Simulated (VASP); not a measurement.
# Ag3SI: electric field gradients, part 2 of 3

How much do local probes of Ag3SI depend on the functional? The cell has space group Pm-3m. The start is a cell from a database of measured crystal structures.

VASP 6.6.1, plane waves and PAW; the level of theory is named at each step.

So far. Step 2 (Relaxation): The forces stay under 1e-4 eV/Å.

### Step 3. Local probes at LDA

This step: LDA; plane waves and PAW (I, Ag_pv, S) (VASP 6.6.1).

Field gradients probe the charge near the nuclei, so LASPH is on and the cutoff is at least 1.4 times the default of the data sets; this run is at LDA.

INCAR reads:

```
SYSTEM = Ag3SI
PREC = Accurate
ENCUT = 420
EDIFF = 1E-07
NELM = 100
ISMEAR = -1
SIGMA = 0.05
LREAL = .FALSE.
ALGO = Normal
GGA = CA
NBANDS = 39
LORBIT = 11
LWAVE = .FALSE.
LCHARG = .FALSE.
KPAR = 2
LEFG = .TRUE.
ICORELEVEL = 1
LASPH = .TRUE.
```

POSCAR reads:

```
Ag3SI
1.0
    4.8900000000      0.0000000000      0.0000000000
    0.0000000000      4.8900000000      0.0000000000
    0.0000000000      0.0000000000      4.8900000000
I Ag S
1 3 1
Direct
    0.0000000000      0.0000000000      0.0000000000
    0.5000000000      0.5000000000      0.0000000000
    0.0000000000      0.5000000000      0.5000000000
    0.5000000000      0.0000000000      0.5000000000
    0.5000000000      0.5000000000      0.5000000000
```

KPOINTS reads:

```
Automatic mesh
0
Gamma
6 6 6
0 0 0
```

Potentials, in the order of the species: I, Ag_pv and S (PBE family, release 64).

Launch:

```
$ mpirun -np 2 vasp_std
```

Log:

```text
[banner, memory and clock lines left out]
running    2 mpi-ranks, on    1 nodes
 distrk:  each k-point on    1 cores,    2 groups
 distr:  one band on    1 cores,    1 groups

 POSCAR found type information on POSCAR I AgS
 POSCAR found :  3 types and       5 ions
 [... a notice as in an earlier step ...]

 LDA part: xc-table for (Slater(with rela. corr.)+CA(PZ))
 , standard interpolation
 POSCAR, INCAR and KPOINTS ok, starting setup
 FFT: planning ... GRIDC
 FFT: planning ... GRID_SOFT
 FFT: planning ... GRID
 WAVECAR not read
 entering main loop
       N       E                     dE             d eps       ncg     rms          rms(c)
DAV:   1     0.542699064184E+03    0.54270E+03   -0.35871E+04  2000   0.135E+03
DAV:   2     0.746459463046E+01   -0.53523E+03   -0.50684E+03  1842   0.407E+02
DAV:   3    -0.181250305201E+02   -0.25590E+02   -0.24848E+02  1882   0.818E+01
DAV:   4    -0.188740670638E+02   -0.74904E+00   -0.74811E+00  1688   0.131E+01
DAV:   5    -0.189009472946E+02   -0.26880E-01   -0.26877E-01  2068   0.240E+00    0.117E+01
DAV:   6    -0.178261902378E+02    0.10748E+01   -0.51803E+00  1687   0.176E+01    0.918E+00
DAV:   7    -0.178312812040E+02   -0.50910E-02   -0.52444E-01  1694   0.422E+00    0.480E+00
DAV:   8    -0.178196164657E+02    0.11665E-01   -0.20890E-02  1756   0.111E+00    0.119E+00
DAV:   9    -0.178187600662E+02    0.85640E-03   -0.20469E-03  1749   0.328E-01    0.137E-01
DAV:  10    -0.178187827934E+02   -0.22727E-04   -0.43973E-04  1849   0.103E-01    0.620E-02
DAV:  11    -0.178187782497E+02    0.45437E-05   -0.66423E-05  1779   0.590E-02    0.140E-02
DAV:  12    -0.178187779790E+02    0.27072E-06   -0.66996E-06  1784   0.198E-02    0.577E-03
DAV:  13    -0.178187780124E+02   -0.33457E-07   -0.26581E-07  1464   0.250E-03
ion   1
     0.0000000    -0.0000000    -0.0000000     0.0000000     0.0000000     0.0000000
     0.0000584    -0.0000000    -0.0000000     0.0000000     0.0000000     0.0000000
     0.0000804    -0.0000000    -0.0000000     0.0000000     0.0000000     0.0000000
     0.0001108    -0.0000000    -0.0000000     0.0000000     0.0000000     0.0000000
     0.0001525    -0.0000000    -0.0000000     0.0000000     0.0000000     0.0000000

     0.0000000    -0.0000000    -0.0000000     0.0000000     0.0000000     0.0000000
     0.0000584    -0.0000000    -0.0000000     0.0000000     0.0000000     0.0000000
     0.0000804    -0.0000000    -0.0000000     0.0000000     0.0000000     0.0000000
     0.0001108    -0.0000000    -0.0000000     0.0000000     0.0000000     0.0000000
     0.0001525    -0.0000000    -0.0000000     0.0000000     0.0000000     0.0000000

ion   2
     0.0000000     0.0000000    -0.0000000    -1.1170978     0.0000000     0.0000000
     0.0000553     0.0000000    -0.0000000    -1.1170979     0.0000000     0.0000000
     0.0000762     0.0000000    -0.0000000    -1.1170979     0.0000000     0.0000000
     0.0001049     0.0000000    -0.0000000    -1.1170980     0.0000000     0.0000000
     0.0001445     0.0000000    -0.0000000    -1.1170982     0.0000000     0.0000000

     0.0000000     0.0000000    -0.0000000   109.1416237     0.0000000     0.0000000
     0.0000553     0.0000000    -0.0000000   109.1105744     0.0000000     0.0000000
     0.0000762     0.0000000    -0.0000000   109.0931229     0.0000000     0.0000000
     0.0001049     0.0000000    -0.0000000   109.0647835     0.0000000     0.0000000
     0.0001445     0.0000000    -0.0000000   109.0189445     0.0000000     0.0000000

ion   3
     0.0000000    -0.0000000     0.0000000     0.5585489     0.0000000    -0.9674351
     0.0000553    -0.0000000     0.0000000     0.5585489     0.0000000    -0.9674351
     0.0000762    -0.0000000     0.0000000     0.5585490     0.0000000    -0.9674352
     0.0001049    -0.0000000     0.0000000     0.5585490     0.0000000    -0.9674352
     0.0001445    -0.0000000     0.0000000     0.5585491     0.0000000    -0.9674354

     0.0000000    -0.0000000     0.0000000   -54.5708118     0.0000000    94.5194187
     0.0000553    -0.0000000     0.0000000   -54.5552872     0.0000000    94.4925292
     0.0000762    -0.0000000     0.0000000   -54.5465615     0.0000000    94.4774158
     0.0001049    -0.0000000     0.0000000   -54.5323917     0.0000000    94.4528731
     0.0001445    -0.0000000     0.0000000   -54.5094722     0.0000000    94.4131754

ion   4
     0.0000000    -0.0000000    -0.0000000     0.5585489     0.0000000     0.9674351
     0.0000553    -0.0000000    -0.0000000     0.5585489     0.0000000     0.9674351
     0.0000762    -0.0000000    -0.0000000     0.5585490     0.0000000     0.9674352
     0.0001049    -0.0000000    -0.0000000     0.5585490     0.0000000     0.9674352
     0.0001445    -0.0000000    -0.0000000     0.5585491     0.0000000     0.9674354

     0.0000000    -0.0000000    -0.0000000   -54.5708118     0.0000000   -94.5194187
     0.0000553    -0.0000000    -0.0000000   -54.5552872     0.0000000   -94.4925292
     0.0000762    -0.0000000    -0.0000000   -54.5465615     0.0000000   -94.4774158
     0.0001049    -0.0000000    -0.0000000   -54.5323917     0.0000000   -94.4528731
     0.0001445    -0.0000000    -0.0000000   -54.5094722     0.0000000   -94.4131754

ion   5
     0.0000000     0.0000000     0.0000000     0.0000000    -0.0000000    -0.0000000
     0.0000369     0.0000000     0.0000000     0.0000000    -0.0000000    -0.0000000
     0.0000508     0.0000000     0.0000000     0.0000000    -0.0000000    -0.0000000
     0.0000700     0.0000000     0.0000000     0.0000000    -0.0000000    -0.0000000
     0.0000964     0.0000000     0.0000000     0.0000000    -0.0000000    -0.0000000

     0.0000000     0.0000000     0.0000000     0.0000000    -0.0000000    -0.0000000
     0.0000369     0.0000000     0.0000000     0.0000000    -0.0000000    -0.0000000
     0.0000508     0.0000000     0.0000000     0.0000000    -0.0000000    -0.0000000
     0.0000700     0.0000000     0.0000000     0.0000000    -0.0000000    -0.0000000
     0.0000964     0.0000000     0.0000000     0.0000000    -0.0000000    -0.0000000

   1 F= -.17818778E+02 E0= -.17818760E+02  d E =-.358282E-04
```

Wall time 11 s (2 MPI ranks of Intel Xeon 6975P-C (Granite Rapids), shared host); peak memory 0.39 GiB.

From OUTCAR (step 3):

```text
The static configuration has the point symmetry O_h .

 Found     20 irreducible k-points:

   k-points           NKPTS =     20   k-points in BZ     NKDIM =     20   number of bands    NBANDS=     39

   dimension x,y,z NGX =    36 NGY =   36 NGZ =   36
   dimension x,y,z NGXF=    72 NGYF=   72 NGZF=   72

   ENCUT  =  420.0 eV  30.87 Ry    5.56 a.u.   8.17  8.17  8.17*2*pi/ulx,y,z

   NELECT =      64.0000    total number of electrons

 the core state eigenenergies are
   1-  1s -32964.8196  2s  -5083.0045  2p  -4560.4229  3s  -1016.7030  3p   -847.4481
       3d   -594.1853  4s   -169.0329  4p   -116.0199  4d    -38.7889
   2-  1s -25316.2525  2s  -3719.8313  2p  -3335.3473  3s   -674.6305  3p   -548.3979
       3d   -349.4876  4s    -85.7540
   3-  1s -25316.2525  2s  -3719.8313  2p  -3335.3473  3s   -674.6305  3p   -548.3979
       3d   -349.4876  4s    -85.7540
   4-  1s -25316.2525  2s  -3719.8313  2p  -3335.3473  3s   -674.6305  3p   -548.3979
       3d   -349.4876  4s    -85.7540
   5-  1s  -2394.4244  2s   -200.4702  2p   -145.2432

 E-fermi :   5.7738

 k-point     1 :       0.0000    0.0000    0.0000
  band No.  band energies     occupation
    ...
     28       2.4817      2.00000
     29       2.5409      2.00000
     30       3.7608      2.00000
     31       3.7608      2.00000
     32       3.7608      2.00000
     33       6.0398      0.00974
     34       7.3047      0.00000
     35       7.3047      0.00000
     36      12.8962      0.00000
     37      12.8962      0.00000
    ...

 k-point     2 :       0.1667    0.0000    0.0000
  band No.  band energies     occupation
    ...
     28       2.6813      2.00000
     29       2.6813      2.00000
     30       3.7149      2.00000
     31       3.8936      2.00000
     32       3.8936      2.00000
     33       6.7451      0.00000
     34       7.3964      0.00000
     35       7.8105      0.00000
     36      11.6411      0.00000
     37      11.9942      0.00000
    ...

  Total       -2.7469383     -2.7469383     -2.7469383      0.0000000     -0.0000000     -0.0000000
  in kB      -37.6385525    -37.6385525    -37.6385525      0.0000000     -0.0000000     -0.0000000
  external PRESSURE =     -37.6385525 kB  Pullay stress =       0.0000000 kB

  energy-cutoff  :      420.00
  volume of cell :      116.93
      direct lattice vectors                 reciprocal lattice vectors
     4.890000000  0.000000000  0.000000000     0.204498978  0.000000000  0.000000000
     0.000000000  4.890000000  0.000000000     0.000000000  0.204498978  0.000000000
     0.000000000  0.000000000  4.890000000     0.000000000  0.000000000  0.204498978

 POSITION                                       TOTAL-FORCE (eV/Angst)
 -----------------------------------------------------------------------------------
      0.00000      0.00000      0.00000         0.000000      0.000000      0.000000
      2.44500      2.44500      0.00000         0.000000      0.000000      0.000000
      0.00000      2.44500      2.44500         0.000000      0.000000      0.000000
      2.44500      0.00000      2.44500         0.000000      0.000000      0.000000
      2.44500      2.44500      2.44500         0.000000      0.000000      0.000000
 -----------------------------------------------------------------------------------
    total drift:                                0.000000      0.000000      0.000000

  FREE ENERGIE OF THE ION-ELECTRON SYSTEM (eV)
  ---------------------------------------------------
  free  energy   TOTEN  =       -17.8187780124 eV

  energy  without entropy=      -17.8187421843  energy(sigma->0) =      -17.81876010

 Electric field gradients after diagonalization (V/A^2)
 (convention: |V_zz| > |V_xx| > |V_yy|)
----------------------------------------------------------------------
 ion       V_xx      V_yy      V_zz     asymmetry (V_yy - V_xx)/ V_zz
----------------------------------------------------------------------
   1       0.000     0.000    -0.000       0.006
   2      69.047    69.047  -138.095       0.000
   3      69.047    69.047  -138.095       0.000
   4      69.047    69.047  -138.095       0.000
   5       0.000     0.000     0.000      -0.235
----------------------------------------------------------------------

 total charge
# of ion       s       p       d       tot
------------------------------------------
    1        1.528   2.695   0.016   4.238
    2        0.207   6.028   8.819  15.055
    3        0.207   6.028   8.819  15.055
    4        0.207   6.028   8.819  15.055
    5        1.300   2.353   0.000   3.653
--------------------------------------------------
tot          3.449  23.133  26.474  53.055

[... 2 parts as in an earlier step ...]

[... 6 further parts left out ...]
```

These are scalar-relativistic Kohn-Sham levels of the ground state, with no core hole, so they are not binding energies.

This step gave:

```yaml
free_energy_toten: -17.82 eV
fermi_energy: 5.774 eV
pressure: -3.764 GPa
```

The two shallowest core shells; atoms whose shallowest level rounds to another's at 0.01 eV are left out. Core levels, by row:

| atom | shell | level below the valence-band top (eV) |
| --- | --- | --- |
| I1 | 4p | 121.4 |
| I1 | 4d | 44.2 |
| Ag2 | 3d | 354.9 |
| Ag2 | 4s | 91.17 |
| S5 | 2s | 205.9 |
| S5 | 2p | 150.7 |

Ordered as |Vzz| ≥ |Vxx| ≥ |Vyy|, the program's way. Electric field gradients, by row:

| atom | Vxx (V/Å²) | Vyy (V/Å²) | Vzz (V/Å²) | asymmetry |
| --- | --- | --- | --- | --- |
| I1 | 0 | 0 | 0 | - |
| Ag2 | 69.05 | 69.05 | -138.1 | 0 |
| Ag3 | 69.05 | 69.05 | -138.1 | 0 |
| Ag4 | 69.05 | 69.05 | -138.1 | 0 |
| S5 | 0 | 0 | 0 | - |

The largest gradient is -138.1 V/Å², at Ag2.

(Part 2 of 3 ends here.)

[Lines on the potential files, build, host, timing and source positions are cut from VASP's logs without a mark.]

[Logs are printed without paths, hosts, clocks, repeated set-up lines and the standing remarks that a program may print on its own settings, such as how far it seeks lower states.]

[Hosts, paths, dates, database ids (printed as entryN), source tags and the programs' standing remarks are cut or masked in the printed files.]
